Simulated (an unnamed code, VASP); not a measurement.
# Cross-check of SnS2 (Berndtite-2T) between VASP and the unnamed code, part 2 of 3

One calculation is typed for both programs; each brings its own data sets. How far apart do they land? The structure shown comes from an earlier run, which isn't shown and may have moved the atoms alone.

VASP 6.6.1 and the unnamed code.

So far: The starting structure; the unnamed code: elastic constants, PBEsol.

## Step 3: VASP: elastic constants, PBEsol

Level of this step: PBEsol; plane waves and PAW (Sn_d, S) (VASP).

The same cell, functional, mesh and smearing now go to VASP, with its own data sets.

Lines of VASP's logs that name or quote its potential files are left out.

The input, INCAR:

```
SYSTEM = SnS2
PREC = Accurate
ENCUT = 500
EDIFF = 1E-08
NELM = 120
ISMEAR = 0
SIGMA = 0.02
LREAL = .FALSE.
ALGO = Normal
GGA = PS
NBANDS = 19
LORBIT = 11
LWAVE = .FALSE.
LCHARG = .FALSE.
ISIF = 3
IBRION = 6
NFREE = 2
POTIM = 0.015
NSW = 1
LASPH = .TRUE.
GGA_COMPAT = .FALSE.
EFERMI = MIDGAP
KPAR = 2
```

The input, POSCAR:

```
SnS2
1.0
    3.6549595329      0.0000000000      0.0000000000
   -1.8274797664      3.1652878053      0.0000000000
    0.0000000000      0.0000000000      5.9823905062
Sn S
1 2
Direct
    0.0000000000      0.0000000000      0.0000000000
    0.3333333333      0.6666666667      0.2460420185
    0.6666666667      0.3333333333      0.7539579815
```

The input, KPOINTS:

```
Automatic mesh
0
Gamma
6 6 2
0 0 0
```

The projector-augmented-wave data sets are Sn_d and S (PBE family, release 64).

Started as:

```console
$ mpirun -np 2 vasp_std
```

Numbers of over 12 decimals in the logs are rounded to 6 here.

The log of the run:

```text
[banner, memory and clock lines left out]
running    2 mpi-ranks, on    1 nodes
 distrk:  each k-point on    1 cores,    2 groups
 distr:  one band on    1 cores,    1 groups

 POSCAR found type information on POSCAR SnS
 POSCAR found :  2 types and       3 ions
|                                                                             |
|               ----> ADVICE to this user running VASP <----                  |
|                                                                             |
|     You enforced a specific xc type in the INCAR file but a different       |
|     [... a line on the potential file left out ...]
|     I HOPE YOU KNOW WHAT YOU ARE DOING!                                     |
|                                                                             |

 LDA part: xc-table for (Slater+PW92), standard interpolation
 POSCAR, INCAR and KPOINTS ok, starting setup
 FFT: planning ... GRIDC
 FFT: planning ... GRID_SOFT
 FFT: planning ... GRID
 WAVECAR not read
 entering main loop
       N       E                     dE             d eps       ncg     rms          rms(c)
DAV:   1     0.202968293077E+03    0.20297E+03   -0.12304E+04   535   0.157E+03
DAV:   2     0.826015183531E+01   -0.19471E+03   -0.18841E+03   559   0.382E+02
DAV:   3    -0.138286744630E+02   -0.22089E+02   -0.21777E+02   643   0.119E+02
DAV:   4    -0.147061815824E+02   -0.87751E+00   -0.87554E+00   635   0.239E+01
DAV:   5    -0.147277009565E+02   -0.21519E-01   -0.21517E-01   782   0.383E+00    0.846E+00
DAV:   6    -0.143059379013E+02    0.42176E+00   -0.83940E-01   803   0.109E+01    0.591E+00
DAV:   7    -0.142725826025E+02    0.33355E-01   -0.25968E-01   711   0.363E+00    0.158E+00
DAV:   8    -0.142695812903E+02    0.30013E-02   -0.26831E-02   718   0.165E+00    0.618E-01
DAV:   9    -0.142695816698E+02   -0.37951E-06   -0.21048E-03   634   0.354E-01    0.146E-01
DAV:  10    -0.142695791209E+02    0.25490E-05   -0.28034E-04   686   0.112E-01    0.714E-02
DAV:  11    -0.142696032234E+02   -0.24102E-04   -0.41042E-05   620   0.389E-02    0.150E-02
DAV:  12    -0.142696041415E+02   -0.91813E-06   -0.20594E-06   692   0.103E-02    0.120E-02
DAV:  13    -0.142696052657E+02   -0.11242E-05   -0.19665E-06   595   0.926E-03    0.279E-03
DAV:  14    -0.142696052649E+02    0.73214E-09   -0.99619E-08   657   0.198E-03
   1 F= -.14269605E+02 E0= -.14269605E+02  d E =0.000000E+00
[... from here on, the cycles between the ionic steps are left out ...]
   2 F= -.14262381E+02 E0= -.14262381E+02  d E =0.000000E+00
   3 F= -.14262891E+02 E0= -.14262891E+02  d E =0.000000E+00
  14 F= -.14268894E+02 E0= -.14268894E+02  d E =0.000000E+00
  15 F= -.14268894E+02 E0= -.14268894E+02  d E =0.000000E+00
  16 F= -.14267635E+02 E0= -.14267635E+02  d E =0.000000E+00
  17 F= -.14267635E+02 E0= -.14267635E+02  d E =0.000000E+00
  18 F= -.14269157E+02 E0= -.14269157E+02  d E =0.000000E+00
  19 F= -.14269157E+02 E0= -.14269157E+02  d E =0.000000E+00
  20 F= -.14268492E+02 E0= -.14268492E+02  d E =0.000000E+00
 Finite differences progress:
  Degree of freedom:  10/ 10
  Displacement:        1/  2
  Total:              19/ 20
 bond charge predicted
       N       E                     dE             d eps       ncg     rms          rms(c)
DAV:   1    -0.142654437973E+02    0.30482E-02   -0.92744E-01   532   0.401E+00    0.630E-01
DAV:   2    -0.142685754979E+02   -0.31317E-02   -0.41597E-02   611   0.122E+00    0.114E-01
DAV:   3    -0.142685728530E+02    0.26449E-05   -0.16919E-03   673   0.267E-01    0.881E-02
DAV:   4    -0.142685169117E+02    0.55941E-04   -0.14045E-04   642   0.655E-02    0.524E-02
DAV:   5    -0.142685060176E+02    0.10894E-04   -0.40223E-05   651   0.374E-02    0.149E-02
DAV:   6    -0.142685057924E+02    0.22524E-06   -0.99037E-06   728   0.189E-02    0.145E-02
DAV:   7    -0.142685055243E+02    0.26802E-06   -0.55889E-06   580   0.127E-02    0.330E-03
DAV:   8    -0.142685055517E+02   -0.27371E-07   -0.67409E-07   606   0.510E-03    0.255E-03
DAV:   9    -0.142685055702E+02   -0.18457E-07   -0.57566E-08   700   0.159E-03    0.873E-04
DAV:  10    -0.142685055663E+02    0.38531E-08   -0.13262E-08   431   0.706E-04
  21 F= -.14268506E+02 E0= -.14268506E+02  d E =0.000000E+00
 Finite differences progress:
  Degree of freedom:  10/ 10
  Displacement:        2/  2
  Total:              20/ 20
```

OUTCAR, selected parts (step 3):

```text
ion  position               nearest neighbor table
   1  0.000  0.000  0.000-   2 2.57   3 2.57   2 2.57   3 2.57   3 2.57   2 2.57
   2  0.333  0.667  0.246-   1 2.57   1 2.57   1 2.57
   3  0.667  0.333  0.754-   1 2.57   1 2.57   1 2.57

  LATTYP: Found a hexagonal cell.
 ALAT       =     3.6549595329
 C/A-ratio  =     1.6367870704

 Subroutine GETGRP returns: Found 12 space group operations
 (whereof 12 operations were pure point group operations)

The static configuration has the point symmetry D_3d.

 Found     14 irreducible k-points:

   k-points           NKPTS =     14   k-points in BZ     NKDIM =     14   number of bands    NBANDS=     19

   dimension x,y,z NGX =    28 NGY =   28 NGZ =   48
   dimension x,y,z NGXF=    56 NGYF=   56 NGZF=   96

   ENCUT  =  500.0 eV  36.75 Ry    6.06 a.u.   6.66  6.66 10.91*2*pi/ulx,y,z

   NELECT =      26.0000    total number of electrons

 k-points in reciprocal lattice and weights: Automatic mesh
   0.00000000  0.00000000  0.00000000       0.014
   0.16666667  0.00000000  0.00000000       0.083
   0.33333333  0.00000000  0.00000000       0.083
   0.50000000  0.00000000  0.00000000       0.042
   0.16666667  0.16666667  0.00000000       0.083
   0.33333333  0.16666667  0.00000000       0.167
   0.33333333  0.33333333  0.00000000       0.028
   0.00000000  0.00000000  0.50000000       0.014
   0.16666667  0.00000000  0.50000000       0.083
[...]
0.33333333  0.16666667  0.50000000       0.167
   0.33333333  0.33333333  0.50000000       0.028

 average (electrostatic) potential at core
       1-101.7951       2 -86.0839       3 -86.0415

 E-fermi :   5.0678

 k-point     1 :       0.0000    0.0000    0.0000
  band No.  band energies     occupation
    ...
      9       3.7369      2.00000
     10       3.7369      2.00000
     11       4.0528      2.00000
     12       4.0528      2.00000
     13       4.3287      2.00000
     14       6.2578      0.00000
     15       7.9130      0.00000
     16       9.7265      0.00000
     17       9.7265      0.00000
     18      13.1450      0.00000
    ...

 k-point     2 :       0.1667    0.0000    0.0000
  band No.  band energies     occupation
    ...
      9       1.8753      2.00000
     10       2.9835      2.00000
     11       3.0047      2.00000
     12       4.2681      2.00000
     13       4.2955      2.00000
     14       7.2157      0.00000
     15       8.7416      0.00000
     16       9.8039      0.00000
     17      10.2422      0.00000
     18      12.2028      0.00000
    ...

 k-point     3 :       0.3333    0.0000    0.0000
  band No.  band energies     occupation
    ...
      9       0.4222      2.00000
     10       1.7377      2.00000
     11       2.1560      2.00000
     12       3.9346      2.00000
     13       4.1751      2.00000
     14       6.4261      0.00000
     15       8.9993      0.00000
     16      10.6047      0.00000
     17      10.6694      0.00000
     18      11.5616      0.00000
    ...

  Total        0.0693927      0.0693927      0.2142105      0.0000000      0.0000000      0.0000000
  in kB        1.6064004      1.6064004      4.9588476      0.0000000      0.0000000      0.0000000
  external PRESSURE =       2.7238828 kB  Pullay stress =       0.0000000 kB

  energy-cutoff  :      500.00
  volume of cell :       69.21
      direct lattice vectors                 reciprocal lattice vectors
     3.654959533  0.000000000  0.000000000     0.273600840  0.157963519  0.000000000
    -1.827479766  3.165287805  0.000000000     0.000000000  0.315927038  0.000000000
     0.000000000  0.000000000  5.982390506     0.000000000  0.000000000  0.167157259

 POSITION                                       TOTAL-FORCE (eV/Angst)
 -----------------------------------------------------------------------------------
      0.00000      0.00000      0.00000         0.000000     -0.000000     -0.132258
     -0.00000      2.11019      1.45692        -0.000000      0.000000      0.148393
      1.82748      1.05510      4.51047        -0.000000      0.000000     -0.016136
 -----------------------------------------------------------------------------------
    total drift:                                0.000000     -0.000000     -0.000111

  FREE ENERGIE OF THE ION-ELECTRON SYSTEM (eV)
  ---------------------------------------------------
  free  energy   TOTEN  =       -14.2685055663 eV

  energy  without entropy=      -14.2685055663  energy(sigma->0) =      -14.26850557

  SYMMETRIZED ELASTIC MODULI (kBar)
 Direction    XX          YY          ZZ          XY          YZ          ZX
 --------------------------------------------------------------------------------
 XX        1436.3911    509.4102    518.2220      0.0000    -38.6674     -0.0000
 YY         509.4102   1436.3911    518.2220      0.0000     38.6674      0.0000
 ZZ         518.2220    518.2220   1155.7852      0.0000     -0.0000     -0.0000
 XY           0.0000      0.0000      0.0000    463.4905      0.0000    -38.6674
 YZ         -38.6674     38.6674     -0.0000      0.0000    433.0505      0.0000
 ZX          -0.0000      0.0000     -0.0000    -38.6674      0.0000    433.0505
 --------------------------------------------------------------------------------

 Eigenvectors and eigenvalues of the dynamical matrix
 ----------------------------------------------------

   1 f  =   10.137607 THz    63.696463 2PiTHz  338.154169 cm-1    41.925755 meV
             X         Y         Z           dx          dy          dz
      0.000000  0.000000  0.000000     0.000000   -0.000000   -0.592340
     -0.000000  2.110192  1.471919     0.000000   -0.000000    0.569707
      1.827480  1.055096  4.510471    -0.000000    0.000000    0.569707

   2 f  =    9.132074 THz    57.378511 2PiTHz  304.613191 cm-1    37.767205 meV
             X         Y         Z           dx          dy          dz
      0.000000  0.000000  0.000000     0.000000   -0.000000   -0.000000
     -0.000000  2.110192  1.471919     0.000000   -0.000000    0.707107
      1.827480  1.055096  4.510471    -0.000000    0.000000   -0.707107

   3 f  =    6.077623 THz    38.186830 2PiTHz  202.727672 cm-1    25.135017 meV
             X         Y         Z           dx          dy          dz
      0.000000  0.000000  0.000000    -0.000000   -0.000000    0.000000
     -0.000000  2.110192  1.471919     0.477083    0.521911   -0.000000
      1.827480  1.055096  4.510471    -0.477083   -0.521911    0.000000

   4 f  =    6.077623 THz    38.186830 2PiTHz  202.727672 cm-1    25.135017 meV
             X         Y         Z           dx          dy          dz
      0.000000  0.000000  0.000000    -0.000000    0.000000    0.000000
     -0.000000  2.110192  1.471919     0.521911   -0.477083   -0.000000
      1.827480  1.055096  4.510471    -0.521911    0.477083    0.000000

   5 f  =    6.071998 THz    38.151491 2PiTHz  202.540063 cm-1    25.111756 meV
             X         Y         Z           dx          dy          dz
      0.000000  0.000000  0.000000    -0.400117   -0.437703   -0.000000
     -0.000000  2.110192  1.471919     0.384145    0.420231    0.000000
      1.827480  1.055096  4.510471     0.384145    0.420231   -0.000000

   6 f  =    6.071998 THz    38.151491 2PiTHz  202.540063 cm-1    25.111756 meV
             X         Y         Z           dx          dy          dz
      0.000000  0.000000  0.000000    -0.437703    0.400117   -0.000000
     -0.000000  2.110192  1.471919     0.420231   -0.384145    0.000000
      1.827480  1.055096  4.510471     0.420231   -0.384145   -0.000000

   7 f/i=    0.001231 THz     0.007733 2PiTHz    0.041052 cm-1     0.005090 meV
             X         Y         Z           dx          dy          dz
      0.000000  0.000000  0.000000     0.000000   -0.000000   -0.805688
     -0.000000  2.110192  1.471919     0.000000   -0.000000   -0.418848
      1.827480  1.055096  4.510471     0.000000   -0.000000   -0.418848

   8 f/i=    0.005893 THz     0.037030 2PiTHz    0.196584 cm-1     0.024373 meV
             X         Y         Z           dx          dy          dz
      0.000000  0.000000  0.000000    -0.675569    0.438097   -0.000000
     -0.000000  2.110192  1.471919    -0.351829    0.228156   -0.000000
      1.827480  1.055096  4.510471    -0.351829    0.228156   -0.000000

   9 f/i=    0.005893 THz     0.037030 2PiTHz    0.196584 cm-1     0.024373 meV
             X         Y         Z           dx          dy          dz
      0.000000  0.000000  0.000000    -0.438097   -0.675569   -0.000000
     -0.000000  2.110192  1.471919    -0.228156   -0.351829   -0.000000
      1.827480  1.055096  4.510471    -0.228156   -0.351829   -0.000000

 ELASTIC MODULI CONTR FROM IONIC RELAXATION (kBar)
 Direction    XX          YY          ZZ          XY          YZ          ZX
 --------------------------------------------------------------------------------
 XX        -197.5306   -188.6798   -442.3448     -0.0000     39.9737      0.0000
 YY        -188.6798   -197.5306   -442.3448     -0.0000    -39.9737     -0.0000
 ZZ        -442.3448   -442.3448  -1013.2760     -0.0000      0.0000     -0.0000
 XY          -0.0000     -0.0000     -0.0000     -4.4254     -0.0000     39.9737
 YZ          39.9737    -39.9737      0.0000     -0.0000   -361.0740     -0.0000
 ZX           0.0000     -0.0000     -0.0000     39.9737     -0.0000   -361.0742
 --------------------------------------------------------------------------------

 TOTAL ELASTIC MODULI (kBar)
 Direction    XX          YY          ZZ          XY          YZ          ZX
 --------------------------------------------------------------------------------
 XX        1238.8605    320.7303     75.8772      0.0000      1.3063      0.0000
 YY         320.7303   1238.8605     75.8772      0.0000     -1.3063     -0.0000
 ZZ          75.8772     75.8772    142.5092      0.0000      0.0000     -0.0000
 XY           0.0000      0.0000      0.0000    459.0651     -0.0000      1.3063
 YZ           1.3063     -1.3063      0.0000     -0.0000     71.9765      0.0000
 ZX           0.0000     -0.0000     -0.0000      1.3063      0.0000     71.9763
 --------------------------------------------------------------------------------

 total charge
# of ion       s       p       d       tot
------------------------------------------
    1        1.020   1.061  10.150  12.232
    2        1.359   2.317   0.000   3.676
    3        1.359   2.317   0.000   3.676
--------------------------------------------------
tot          3.739   5.695  10.150  19.584

[... 3 further parts left out ...]
```

Levels, forces or a CONTCAR printed for this step are those of its last displaced cell, not of the structure at rest.

## Step 4: Comparison

Known differences besides the potentials themselves: the cutoff is 420 eV in the unnamed code and 500 eV in VASP; the unnamed code makes its cores anew for this functional, VASP keeps those of its PBE data sets; VASP takes each elastic constant from one size of strain, the unnamed code from those that its log lists. Total energies have different zeros and are not compared.

Compared:

```
 quantity  unnamed  VASP  difference
C11 (GPa)   123.7  123.9     -0.15 %
C22 (GPa)   123.7  123.9     -0.15 %
C33 (GPa)    14.3   14.2     +0.03 %
C12 (GPa)    31.9   32.1     -0.41 %
C13 (GPa)     7.7    7.6     +1.19 %
C23 (GPa)     7.7    7.6     +1.19 %
C44 (GPa)     7.2    7.2     -0.09 %
C55 (GPa)     7.2    7.2     -0.09 %
C66 (GPa)    45.9   45.9     -0.06 %
```

[end of part 2 of 3]

[Lines on the potential files, build, host, timing and source positions are cut from VASP's logs without a mark.]

[Logs are printed without paths, hosts, clocks, repeated set-up lines and the standing remarks that a program may print on its own settings, such as how far it seeks lower states.]

[Hosts, paths, dates, database ids (printed as entryN), source tags and the programs' standing remarks are cut or masked in the printed files.]

[VASP runs that did not converge can be left out without a line of their own.]
